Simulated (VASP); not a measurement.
# Al3Ag (Pm-3m) in VASP: single point with r2SCAN

Aim: the single point of Al3Ag with r2SCAN.

Everything below comes from runs of VASP 6.6.1. Logs are shortened: lines on timing, memory, paths and dates and some standing lists are left out, and cuts for length are marked.

**1. The cell of the first run**

Symmetry: Pm-3m, No. 221, cubic system. Conventional cell: a = 4.040 Å, b = 4.040 Å, c = 4.040 Å, α = 90.00°, β = 90.00°, γ = 90.00°. Within 3.8 Å of Al (site symmetry 4/mmm) lie 8 Al at 2.86 Å and 4 Ag at 2.86 Å. Within 3.8 Å of Ag (site symmetry m-3m) lie 12 Al at 2.86 Å.

**2. Single point, r2SCAN**

Input file POSCAR:

```
Al3Ag
1.0
    4.0397451026      0.0000000000      0.0000000000
    0.0000000000      4.0397451026      0.0000000000
    0.0000000000      0.0000000000      4.0397451026
Al Ag
3 1
Direct
    0.0000000000      0.5000000000      0.5000000000
    0.5000000000      0.0000000000      0.5000000000
    0.5000000000      0.5000000000      0.0000000000
    0.0000000000      0.0000000000      0.0000000000
```

Input file INCAR.step1:

```
  ALGO = Normal
  EDIFF = 1E-4
  ENCUT = 520
  GGA = PE
  ISMEAR = -1
  LASPH = True
  LCHARG = False
  LREAL = False
  LWAVE = True
  NBANDS = 18
  NELM = 60
  PREC = Accurate
  SIGMA = 0.05
```

Input file INCAR.step2:

```
  ALGO = Normal
  EDIFF = 1E-7
  ENCUT = 520
  ISIF = 2
  ISMEAR = -1
  ISTART = 1
  LASPH = True
  LCHARG = False
  LMIXTAU = True
  LREAL = False
  LWAVE = False
  METAGGA = R2SCAN
  NBANDS = 18
  NELM = 60
  PREC = Accurate
  SIGMA = 0.05
```

Input file KPOINTS:

```
k-points
0
Gamma
  10 10 10
```

Potentials or basis: VASP PAW PBE potentials, release 64 (Al, Ag).

The run is started by

```
$ cat potpaw_PBE.64/Al/POTCAR potpaw_PBE.64/Ag/POTCAR > POTCAR
$ cp INCAR.step1 INCAR
$ mpirun -np 1 vasp_std > vasp.out
$ cp INCAR.step2 INCAR
$ mpirun -np 1 vasp_std > vasp.out
```

OUTCAR:

```text
EDIFF = 1E-7
   ENCUT = 520
   ISIF = 2
   ISMEAR = -1
   ISTART = 1
   LASPH = True
   LREAL = False
   METAGGA = R2SCAN
   NELM = 60
   PREC = Accurate

 ion  position               nearest neighbor table
   1  0.000  0.500  0.500-   2 2.86   3 2.86   4 2.86   3 2.86   4 2.86   2 2.86   4 2.86   4 2.86
                             2 2.86   3 2.86   3 2.86   2 2.86
   2  0.500  0.000  0.500-   1 2.86   3 2.86   4 2.86   3 2.86   4 2.86   1 2.86   3 2.86   3 2.86
                             1 2.86   4 2.86   4 2.86   1 2.86
   3  0.500  0.500  0.000-   1 2.86   2 2.86   4 2.86   1 2.86   2 2.86   2 2.86   4 2.86   2 2.86
                             1 2.86   4 2.86   1 2.86   4 2.86
   4  0.000  0.000  0.000-   1 2.86   2 2.86   3 2.86   1 2.86   2 2.86   1 2.86   3 2.86   1 2.86
                             2 2.86   3 2.86   2 2.86   3 2.86

  LATTYP: Found a simple cubic cell.
 ALAT       =     4.0397451026

  Lattice vectors:

 A1 = (   4.0397451026,   0.0000000000,   0.0000000000)
 A2 = (   0.0000000000,   4.0397451026,   0.0000000000)
 A3 = (   0.0000000000,   0.0000000000,   4.0397451026)

Analysis of symmetry for initial positions (statically):
=====================================================================
 Subroutine PRICEL returns:
 Original cell was already a primitive cell.

 Routine SETGRP: Setting up the symmetry group for a
 simple cubic supercell.

 Subroutine GETGRP returns: Found 48 space group operations
 (whereof 48 operations were pure point group operations)
 out of a pool of 48 trial point group operations.

The static configuration has the point symmetry O_h .

Analysis of symmetry for dynamics (positions and initial velocities):
=====================================================================
 Subroutine PRICEL returns:
 Original cell was already a primitive cell.

 Routine SETGRP: Setting up the symmetry group for a
 simple cubic supercell.

 Subroutine GETGRP returns: Found 48 space group operations
 (whereof 48 operations were pure point group operations)
 out of a pool of 48 trial point group operations.

The dynamic configuration has the point symmetry O_h .

 Subroutine INISYM returns: Found 48 space group operations
 (whereof 48 operations are pure point group operations),
 and found     1 'primitive' translations

----------------------------------------------------------------------------------------

                                     Primitive cell

  volume of cell :      65.9268

  direct lattice vectors                    reciprocal lattice vectors
     4.039745103  0.000000000  0.000000000     0.247540371  0.000000000  0.000000000
     0.000000000  4.039745103  0.000000000     0.000000000  0.247540371  0.000000000
     0.000000000  0.000000000  4.039745103     0.000000000  0.000000000  0.247540371

  length of vectors
     4.039745103  4.039745103  4.039745103     0.247540371  0.247540371  0.247540371

  position of ions in fractional coordinates (direct lattice)
     0.000000000  0.500000000  0.500000000
     0.500000000  0.000000000  0.500000000
     0.500000000  0.500000000  0.000000000
     0.000000000  0.000000000  0.000000000

  ion indices of the primitive-cell ions
   primitive index   ion index
                 1           1
                 2           2
                 3           3
                 4           4

----------------------------------------------------------------------------------------

 KPOINTS: k-points

Automatic generation of k-mesh.
 Grid dimensions read from file:
 generate k-points for:   10   10   10

 Generating k-lattice:

  Cartesian coordinates                     Fractional coordinates (reciprocal lattice)
     0.024754037  0.000000000  0.000000000     0.100000000  0.000000000  0.000000000
     0.000000000  0.024754037  0.000000000     0.000000000  0.100000000  0.000000000
     0.000000000  0.000000000  0.024754037     0.000000000  0.000000000  0.100000000

  Length of vectors
     0.024754037  0.024754037  0.024754037

  Shift w.r.t. Gamma in fractional coordinates (k-lattice)
     0.000000000  0.000000000  0.000000000

 Subroutine IBZKPT returns following result:
 ===========================================

 Found     56 irreducible k-points:

 Following reciprocal coordinates:
            Coordinates               Weight
  0.000000  0.000000  0.000000      1.000000
  0.100000  0.000000  0.000000      6.000000
  0.200000  0.000000  0.000000      6.000000
  0.300000  0.000000  0.000000      6.000000
  0.400000  0.000000  0.000000      6.000000
  0.500000  0.000000  0.000000      3.000000
[... 16 lines left out ...]
  0.200000  0.100000  0.100000     24.000000
  0.300000  0.100000  0.100000     24.000000
 [... further k-points ...]
   k-points           NKPTS =     56   k-points in BZ     NKDIM =     56   number of bands    NBANDS=     18
   number of dos      NEDOS =    301   number of ions     NIONS =      4
   total plane-waves  NPLWV =  27000
   dimension x,y,z NGX =    30 NGY =   30 NGZ =   30
   dimension x,y,z NGXF=    60 NGYF=   60 NGZF=   60
   ions per type =               3   1
   NGX,Y,Z   is equivalent  to a cutoff of  12.35, 12.35, 12.35 a.u.
   NGXF,Y,Z  is equivalent  to a cutoff of  24.69, 24.69, 24.69 a.u.
 SYSTEM =  unknown system
   PREC   = accura    normal or accurate (medium, high low for compatibility)
   ISTART =      1    job   : 0-new  1-cont  2-samecut
   ICHARG =      0    charge: 1-file 2-atom 10-const
   ISPIN  =      1    spin polarized calculation?
   LNONCOLLINEAR =      F non collinear calculations
   LSORBIT =      F    spin-orbit coupling
   LASPH  =      T    aspherical Exc in radial PAW
   ENCUT  =  520.0 eV  38.22 Ry    6.18 a.u.   7.51  7.51  7.51*2*pi/ulx,y,z
   NELM   =     60;   NELMIN=  2; NELMDL=  0     # of ELM steps
   EDIFF  = 0.1E-06   stopping-criterion for ELM
   LREAL  =      F    real-space projection
   EDIFFG = 0.1E-05   stopping-criterion for IOM
   NSW    =      0    number of steps for IOM
   IBRION =     -1    ionic relax: 0-MD 1-quasi-New 2-CG
   NFREE  =      0    steps in history (QN), initial steepest desc. (CG)
   ISIF   =      2    stress and relaxation
   ISYM   =      2    0-nonsym 1-usesym 2-fastsym
   POTIM  = 0.5000    time-step for ionic-motion
   TEBEG  =    0.0;   TEEND  =   0.0 temperature during run
   PSTRESS=    0.0 pullay stress
   NELECT =      20.0000    total number of electrons
   NUPDOWN=      -1.0000    fix difference up-down
   EMIN   =  10.00;   EMAX   =-10.00  energy-range for DOS
   EFERMI =   0.00;   METHOD = LEGACY
   ISMEAR =    -1;   SIGMA  =   0.05  broadening in eV -4-tet -1-fermi 0-gaus
   EFERMI_NEDOS =   21; number of points for ismear=-14 and -15
   IALGO  =     38    algorithm
   IMIX   =      4    mixing-type and parameters
     AMIX     =   0.40;   BMIX     =  1.00
     AMIX_MAG =   1.60;   BMIX_MAG =  1.00
  volume/ion in A,a.u.               =      16.48       111.22
  Fermi-wavevector in a.u.,A,eV,Ry     =   1.100012  2.078722 16.463417  1.210027
  Thomas-Fermi vector in A             =   2.236416
   LORBIT       =      0    0 simple, 1 ext, 2 COOP (PROOUT), +10 PAW based schemes
   METAGGA = R2SCAN    functional components
   LHFCALC =     F    Hartree Fock is set to
   AEXX    =    0.0000 exact exchange contribution
   IVDW    =     0    specifies the selected vdW correction
   LEPSILON=     F    determine dielectric tensor
   LRPA    =     F    only Hartree local field effects (RPA)
 non-spin polarized calculation
  energy-cutoff  :      520.00
  volume of cell :       65.93
 maximum number of plane-waves:      1800
   NGX = 15   NGY = 15   NGZ = 15

 number of electron      19.9999989 magnetization

 Free energy of the ion-electron system (eV)
  ---------------------------------------------------
  ext. energy  EPLUGINS =         0.00000000
  ---------------------------------------------------
  free energy    TOTEN  =       -41.28525307 eV

  energy without entropy =      -41.27681432  energy(sigma->0) =      -41.28103370

 E-fermi :   8.6428     XC(G=0): -11.5623

 val. band max:        8.5969833751   @ k =   0.1000   0.0000   0.0000
 cond. band min:       8.7140527937   @ k =   0.3000   0.2000   0.1000
 fundamental gap:      0.1170694185
 Fermi energy:         8.6428205130

 k-point     1 :       0.0000    0.0000    0.0000
  band No.  band energies     occupation
      1      -2.8856      2.00000
      2       1.9820      2.00000
      3       1.9820      2.00000
      4       2.7324      2.00000
      5       2.7324      2.00000
      6       2.7324      2.00000
[... 10 lines left out ...]
     17      15.9011      0.00000
     18      15.9011      0.00000

 k-point     2 :       0.1000    0.0000    0.0000
  band No.  band energies     occupation
      1      -2.7868      2.00000
      2       1.9635      2.00000
      3       1.9990      2.00000
      4       2.6848      2.00000
      5       2.6848      2.00000
      6       2.7362      2.00000
[... 10 lines left out ...]
     17      15.4597      0.00000
     18      15.8916      0.00000

 k-point     3 :       0.2000    0.0000    0.0000
  band No.  band energies     occupation
      1      -2.4923      2.00000
      2       1.8254      2.00000
      3       2.0440      2.00000
      4       2.5708      2.00000
      5       2.5708      2.00000
      6       2.7463      2.00000
[... 10 lines left out ...]
     17      15.6481      0.00000
     18      15.6481      0.00000

 k-point     4 :       0.3000    0.0000    0.0000
  band No.  band energies     occupation
      1      -2.0082      2.00000
      2       1.3159      2.00000
      3       2.1010      2.00000
      4       2.4463      2.00000
      5       2.4463      2.00000
      6       2.7588      2.00000
[... 375 lines left out ...]
      4       2.6009      2.00000
      5       2.6552      2.00000
      6       2.6552      2.00000
[... 10 lines left out ...]
     17      16.1330      0.00000
     18      16.1330      0.00000

 k-point    23 :       0.2000    0.1000    0.1000
  band No.  band energies     occupation
      1      -2.2987      2.00000
      2       1.8847      2.00000
      3       2.0359      2.00000
      4       2.4928      2.00000
      5       2.5354      2.00000
      6       2.6641      2.00000
[... 10 lines left out ...]
     17      15.8230      0.00000
     18      15.9933      0.00000

 k-point    24 :       0.3000    0.1000    0.1000
  band No.  band energies     occupation
      1      -1.8202      2.00000
      2       1.4175      2.00000
      3       2.0972      2.00000
      4       2.4027      2.00000
      5       2.4317      2.00000
      6       2.6815      2.00000
[... 10 lines left out ...]
     17      14.8265      0.00000
     18      16.4035      0.00000

 [... further k-points ...]

------------------------ aborting loop because EDIFF is reached ----------------------------------------

  FORCE on cell =-STRESS in cart. coord.  units (eV):
  Direction    XX          YY          ZZ          XY          YZ          ZX
  --------------------------------------------------------------------------------------
  -------------------------------------------------------------------------------------
  Total       -0.1090858     -0.1090858     -0.1090858      0.0000000      0.0000000      0.0000000
  in kB       -2.6510438     -2.6510438     -2.6510438      0.0000000      0.0000000      0.0000000
  external PRESSURE =      -2.6510438 kB  Pullay stress =       0.0000000 kB

 VOLUME and BASIS-vectors are now :
 -----------------------------------------------------------------------------
  energy-cutoff  :      520.00
  volume of cell :       65.93
      direct lattice vectors                 reciprocal lattice vectors
     4.039745103  0.000000000  0.000000000     0.247540371  0.000000000  0.000000000
     0.000000000  4.039745103  0.000000000     0.000000000  0.247540371  0.000000000
     0.000000000  0.000000000  4.039745103     0.000000000  0.000000000  0.247540371

 POSITION                                       TOTAL-FORCE (eV/Angst)
 -----------------------------------------------------------------------------------
      0.00000      2.01987      2.01987         0.000000      0.000000      0.000000
      2.01987      0.00000      2.01987         0.000000      0.000000      0.000000
      2.01987      2.01987      0.00000         0.000000      0.000000      0.000000
      0.00000      0.00000      0.00000         0.000000      0.000000      0.000000
 -----------------------------------------------------------------------------------
    total drift:                                0.000000     -0.000000     -0.000000

  FREE ENERGIE OF THE ION-ELECTRON SYSTEM (eV)
  ---------------------------------------------------
  free  energy   TOTEN  =       -41.2852530726 eV

  energy  without entropy=      -41.2768143203  energy(sigma->0) =      -41.28103370
```

Run time: 3.8 min. Hardware: 1 thread of Intel Xeon Platinum 8259CL at 2.50GHz (Skylake/Cascade Lake), shared host; peak memory 0.21 GiB.

What came out:

```yaml
Free_energy: -41.2853 eV
Pressure: -0.3 GPa
Band_gap_on_the_k_mesh: zero (band 10 reaches 10.19 eV, above the bottom of band 11 at 6.29 eV)
```

Caveat: the PAW data sets were made with another functional, which shifts forces and pressure a little.
